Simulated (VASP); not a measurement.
# BaF2 (Frankdicksonite) with SCAN: from relaxation to properties, part 2 of 6

What structure does BaF2 (Frankdicksonite) take at this level, and what are its properties? The start is a cell from a database of measured crystal structures.

VASP 6.6.1; SCAN; plane waves and PAW (Ba_sv, F).

So far, gap on the k-mesh (eV): step 2 (full relaxation (SCAN)) 7.20. The relaxed cell has a = 6.212 Å (conventional setting).

### 3. Single point with fields (SCAN)

The relaxed cell gets a fresh self-consistent run, on a basis set for its own volume, to fix the density and to check the remaining stress.

The input, INCAR:

```
SYSTEM = BaF2
PREC = Accurate
ENCUT = 520
EDIFF = 1E-06
NELM = 100
ISMEAR = 0
SIGMA = 0.05
LREAL = .FALSE.
ALGO = Normal
METAGGA = SCAN
LASPH = .TRUE.
NBANDS = 18
LORBIT = 11
LWAVE = .FALSE.
LCHARG = .TRUE.
ISIF = 2
LELF = .TRUE.
LVHAR = .TRUE.
```

The input, POSCAR:

```
BaF2
1.0
    0.0000000000      3.1057688478      3.1057688478
    3.1057688478      0.0000000000      3.1057688478
    3.1057688478      3.1057688478      0.0000000000
Ba F
1 2
Direct
    0.0000000000      0.0000000000      0.0000000000
    0.2500000000      0.2500000000      0.2500000000
    0.7500000000      0.7500000000      0.7500000000
```

The input, KPOINTS:

```
Automatic mesh
0
Gamma
8 8 8
0 0 0
```

The projector-augmented-wave data sets are Ba_sv and F (PBE family, release 64).

Run with:

```bash
mpirun -np 2 vasp_std
```

The log of the run:

```text
[banner, memory and clock lines left out]
running    2 mpi-ranks, on    1 nodes
 distrk:  each k-point on    2 cores,    1 groups
 distr:  one band on    1 cores,    2 groups

 POSCAR found type information on POSCAR BaF
 POSCAR found :  2 types and       3 ions
 [... a notice as in an earlier step ...]

 LDA part: xc-table for (None), standard interpolation
 POSCAR, INCAR and KPOINTS ok, starting setup
 FFT: planning ... GRIDC
 FFT: planning ... GRID_SOFT
 FFT: planning ... GRID
 WAVECAR not read
 entering main loop
       N       E                     dE             d eps       ncg     rms          rms(c)
DAV:   1     0.106751722202E+03    0.10675E+03   -0.13486E+04  1044   0.128E+03
DAV:   2    -0.610076433297E+02   -0.16776E+03   -0.16404E+03  1302   0.282E+02
DAV:   3    -0.680485934080E+02   -0.70410E+01   -0.70222E+01  1306   0.604E+01
DAV:   4    -0.681400472153E+02   -0.91454E-01   -0.91423E-01  1304   0.657E+00
DAV:   5    -0.681425647919E+02   -0.25176E-02   -0.25173E-02  1314   0.803E-01    0.814E+00
DAV:   6    -0.589236230145E+02    0.92189E+01   -0.33477E+00  1168   0.168E+01    0.327E+00
DAV:   7    -0.589349298206E+02   -0.11307E-01   -0.14216E+00  1294   0.861E+00    0.249E+00
DAV:   8    -0.592082673860E+02   -0.27334E+00   -0.20852E+00  1086   0.113E+01    0.379E+00
DAV:   9    -0.589439179246E+02    0.26435E+00   -0.13756E+00  1086   0.860E+00    0.347E-01
DAV:  10    -0.589505198646E+02   -0.66019E-02   -0.53760E-02  1238   0.168E+00    0.703E-01
DAV:  11    -0.589425341805E+02    0.79857E-02   -0.62736E-02  1088   0.185E+00    0.178E-01
DAV:  12    -0.589420809455E+02    0.45323E-03   -0.40696E-03  1112   0.480E-01    0.144E-02
DAV:  13    -0.589421240214E+02   -0.43076E-04   -0.41609E-04  1186   0.155E-01    0.630E-02
DAV:  14    -0.589420721319E+02    0.51889E-04   -0.16244E-04  1346   0.955E-02    0.183E-02
DAV:  15    -0.589420671466E+02    0.49853E-05   -0.30150E-05  1094   0.429E-02    0.240E-03
DAV:  16    -0.589420674581E+02   -0.31146E-06   -0.59531E-07   924   0.547E-03
   1 F= -.58942067E+02 E0= -.58942067E+02  d E =-.116125E-11
```

Elapsed: 2.9 min, on 2 MPI ranks of AMD EPYC 7R43, shared host; peak memory 0.28 GiB; 5.7 min of CPU time.

From OUTCAR (step 3):

```text
  LATTYP: Found a face centered cubic cell.
 ALAT       =     6.2115376956

The static configuration has the point symmetry O_h .

 Found     29 irreducible k-points:

   ENCUT  =  520.0 eV  38.22 Ry    6.18 a.u.   8.17  8.17  8.17*2*pi/ulx,y,z

   NELECT =      24.0000    total number of electrons

 E-fermi :  -2.4148

 k-point     1 :       0.0000    0.0000    0.0000
  band No.  band energies     occupation
    ...
      8      -4.1002      2.00000
      9      -4.1002      2.00000
     10      -2.7202      2.00000
     11      -2.7201      2.00000
     12      -2.7201      2.00000
     13       4.5619      0.00000
     14       7.2278      0.00000
     15       7.2278      0.00000
     16       9.6073      0.00000
     17       9.6073      0.00000
    ...

 k-point     2 :       0.1250    0.0000    0.0000
  band No.  band energies     occupation
    ...
      8      -4.0353      2.00000
      9      -3.9400      2.00000
     10      -2.8258      2.00000
     11      -2.7410      2.00000
     12      -2.7410      2.00000
     13       4.9070      0.00000
     14       7.2083      0.00000
     15       7.2083      0.00000
     16       9.4149      0.00000
     17       9.6238      0.00000
    ...

  Total       -0.0134409     -0.0134409     -0.0134409      0.0000000      0.0000000      0.0000000
  in kB       -0.3594194     -0.3594194     -0.3594194      0.0000000      0.0000000      0.0000000
  external PRESSURE =      -0.3594194 kB  Pullay stress =       0.0000000 kB

  energy-cutoff  :      520.00
  volume of cell :       59.92
      direct lattice vectors                 reciprocal lattice vectors
     0.000000000  3.105768848  3.105768848    -0.160990732  0.160990732  0.160990732
     3.105768848  0.000000000  3.105768848     0.160990732 -0.160990732  0.160990732
     3.105768848  3.105768848  0.000000000     0.160990732  0.160990732 -0.160990732

 POSITION                                       TOTAL-FORCE (eV/Angst)
 -----------------------------------------------------------------------------------
      0.00000      0.00000      0.00000        -0.000000     -0.000000      0.000000
      1.55288      1.55288      1.55288        -0.000000     -0.000000     -0.000000
      4.65865      4.65865      4.65865         0.000000      0.000000      0.000000
 -----------------------------------------------------------------------------------
    total drift:                                0.000000      0.000000      0.000000

  FREE ENERGIE OF THE ION-ELECTRON SYSTEM (eV)
  ---------------------------------------------------
  free  energy   TOTEN  =       -58.9420674581 eV

  energy  without entropy=      -58.9420674581  energy(sigma->0) =      -58.94206746

 total charge
# of ion       s       p       d       tot
------------------------------------------
    1        2.000   5.655   0.204   7.858
    2        1.741   4.389   0.000   6.130
    3        1.741   4.389   0.000   6.130
--------------------------------------------------
tot          5.482  14.432   0.204  20.118

[... 4 parts as in an earlier step ...]

[... 6 further parts left out ...]
```

This step gave:

```
SCF cycles          : 16
free energy (TOTEN) : -58.9421 eV
Fermi energy        : -2.415 eV
pressure            : -0.03594 GPa
```

Valence electrons inside each PAW sphere by angular momentum. Sphere charges, by row:

| atom | s (e) | p (e) | d (e) | tot (e) |
| --- | --- | --- | --- | --- |
| Ba1 | 2 | 5.655 | 0.204 | 7.858 |
| F2 | 1.741 | 4.389 | 0 | 6.13 |
| F3 | 1.741 | 4.389 | 0 | 6.13 |

ELF in the ac plane of a cell with a along [110], b along [-110] and c along [001] of the cube at fractional y = 0.000, with atoms of Ba and F within 0.2 Å of it. It is the smooth field of the valence electrons, not physical close to the nuclei.

Ten even steps from '_' (0.00) to '@' (0.88), each cell a mean:
```
**@@@@**..__......**@@%%**##@@@@--__....__--%%@@##
@@@@%%--..==**==::--%%@@@@@@@@**..--**++--::**@@@@
@@%%==..++%%@@%%++..==%%@@@@##::::##%%%%##--::##@@
**--..--%%%%##%%##--..--**++....++%%%%##%%++..::++
______==%%%%##%%%%==__________::##%%####@@**::____
____..==##%%@@%%##==__________::**%%%%@@%%++::____
______::==******==::__________..--++****++--..____
__________......__________________........________
__________________________________________________
________::------::..____________..::----::..______
______--**##%%##**--__________..==##%%%%##==..____
____..==%%@@%%%%%%==__________::**%%%%%%%%**::____
::..__==%%%%**%%%%==__..::::__..**%%####%%**..__..
%%**::::##%%%%@@##::::**%%##==..==%%%%%%%%==..==##
@@@@**::--##%%##--..**@@@@@@%%==::++%%%%++..==%%@@
%%@@@@++..::--::..++@@@@%%%%@@##::..----..::%%@@@@
++%%@@##..______..##@@%%++**@@@@==________==@@@@**
```
Columns run along a (8.8 Å), rows up along c (6.2 Å), edges of the conventional cell, whose origin can differ from the input's. Atoms in or near the plane, at fractional coordinates: Ba at (0.00, 0.00), Ba at (0.50, 0.00), F at (0.25, 0.25), F at (0.75, 0.25), F at (0.25, 0.75), F at (0.75, 0.75).

Valence density in the ac plane of a cell with a along [110], b along [-110] and c along [001] of the cube at fractional y = 0.000, with atoms of Ba and F within 0.2 Å of it. It is the smooth field of the valence electrons, not physical close to the nuclei.

Ten steps, logarithmic in the rise over the least value, from '_' (0 e/Å³) to '@' (12 e/Å³), each cell a mean:
```
==++==--..........--==++====++==::........::==++==
++++==::::::--::..::==++++++==--::::----::::--==++
==--::::--++**++--::::--====--::::==****==::::--==
::....::++%%@@%%++::....::......--**@@@@**--......
______::++%%@@%%++::__________..--##@@@@**--..____
______..--**##++--..____________::==****==::______
________..::--::..______________..::----::..______
____________..______________________....__________
__________________________________________________
__________......__________________........________
______..::======::______________..--====--..______
______..==##%%##==..__________..::**%%%%++::..____
..____::++%%@@%%++::____..____..--##@@@@##--..____
--::..::==##%%##==::..::--::::..--**%%%%**--..::::
====--::::==++==::::--========::::--====--::::====
++++==::....::....::==++++++++--::........::--++++
::++++--..______..--++++::==++==::______..::==++==
```
Columns run along a (8.8 Å), rows up along c (6.2 Å), edges of the conventional cell, whose origin can differ from the input's. Atoms in or near the plane, at fractional coordinates: Ba at (0.00, 0.00), Ba at (0.50, 0.00), F at (0.25, 0.25), F at (0.75, 0.25), F at (0.25, 0.75), F at (0.75, 0.75).

Electrostatic potential energy in the ac plane of a cell with a along [110], b along [-110] and c along [001] of the cube at fractional y = 0.000, with atoms of Ba and F within 0.2 Å of it. With pseudopotentials it is smooth inside the atoms' cores, unlike the true potential.

Ten even steps from '_' (-47 eV) to '@' (8 eV), each cell a mean:
```
--++**%%@@@@@@@@@@%%**++--==++##%%@@@@@@@@%%##++==
++**##%%@@@@@@@@@@%%##**++++**%%@@@@@@@@@@@@##**++
####%%@@@@##++##@@@@%%######%%%%@@%%****%%@@%%%%##
%%%%@@@@%%::__::%%@@@@%%%%%%@@@@@@++____++@@@@@@%%
@@@@@@@@%%::__::%%@@@@@@@@@@@@@@@@++____++@@@@@@@@
@@@@@@@@@@##++##@@@@@@@@@@@@@@@@@@%%++++%%@@@@@@@@
@@@@@@@@@@@@@@@@@@@@@@@@@@@@@@@@@@@@@@@@@@@@@@@@@@
@@@@@@@@@@@@@@@@@@@@@@@@@@@@@@@@@@@@@@@@@@@@@@@@@@
@@@@@@@@@@@@@@@@@@@@@@@@@@@@@@@@@@@@@@@@@@@@@@@@@@
@@@@@@@@@@@@@@@@@@@@@@@@@@@@@@@@@@@@@@@@@@@@@@@@@@
@@@@@@@@@@@@%%@@@@@@@@@@@@@@@@@@@@@@%%%%@@@@@@@@@@
@@@@@@@@@@==..==@@@@@@@@@@@@@@@@@@##::::##@@@@@@@@
@@@@@@@@%%..__..%%@@@@@@@@@@@@@@@@==____==@@@@@@@@
%%%%%%@@@@==..==@@@@%%%%%%%%%%@@@@##::::##@@@@%%%%
**####%%@@@@%%@@@@%%####****##%%@@@@%%%%@@@@%%##**
==++##%%@@@@@@@@@@%%##++==++**##%%@@@@@@@@%%##**++
--==**##@@@@@@@@@@##**==----++##%%@@@@@@@@%%##++--
```
Columns run along a (8.8 Å; values clipped at the 3rd and 97th percentile), rows up along c (6.2 Å), edges of the conventional cell, whose origin can differ from the input's. Atoms in or near the plane, at fractional coordinates: Ba at (0.00, 0.00), Ba at (0.50, 0.00), F at (0.25, 0.25), F at (0.75, 0.25), F at (0.25, 0.75), F at (0.75, 0.75).

In this run the pressure is -0.04 GPa, small enough to go on.

(Continued in part 3 of 6.)

[Lines on the potential files, build, host, timing and source positions are cut from VASP's logs without a mark.]

[Logs are printed without paths, hosts, clocks, repeated set-up lines and the standing remarks that a program may print on its own settings, such as how far it seeks lower states.]

[Hosts, paths, dates, database ids (printed as entryN), source tags and the programs' standing remarks are cut or masked in the printed files.]

[A measured line is paired with the nearest computed mode of its activity, which favours agreement.]

[In band tables of VASP the shares of atoms and orbitals are scaled to a sum of 1 inside the atoms' spheres.]
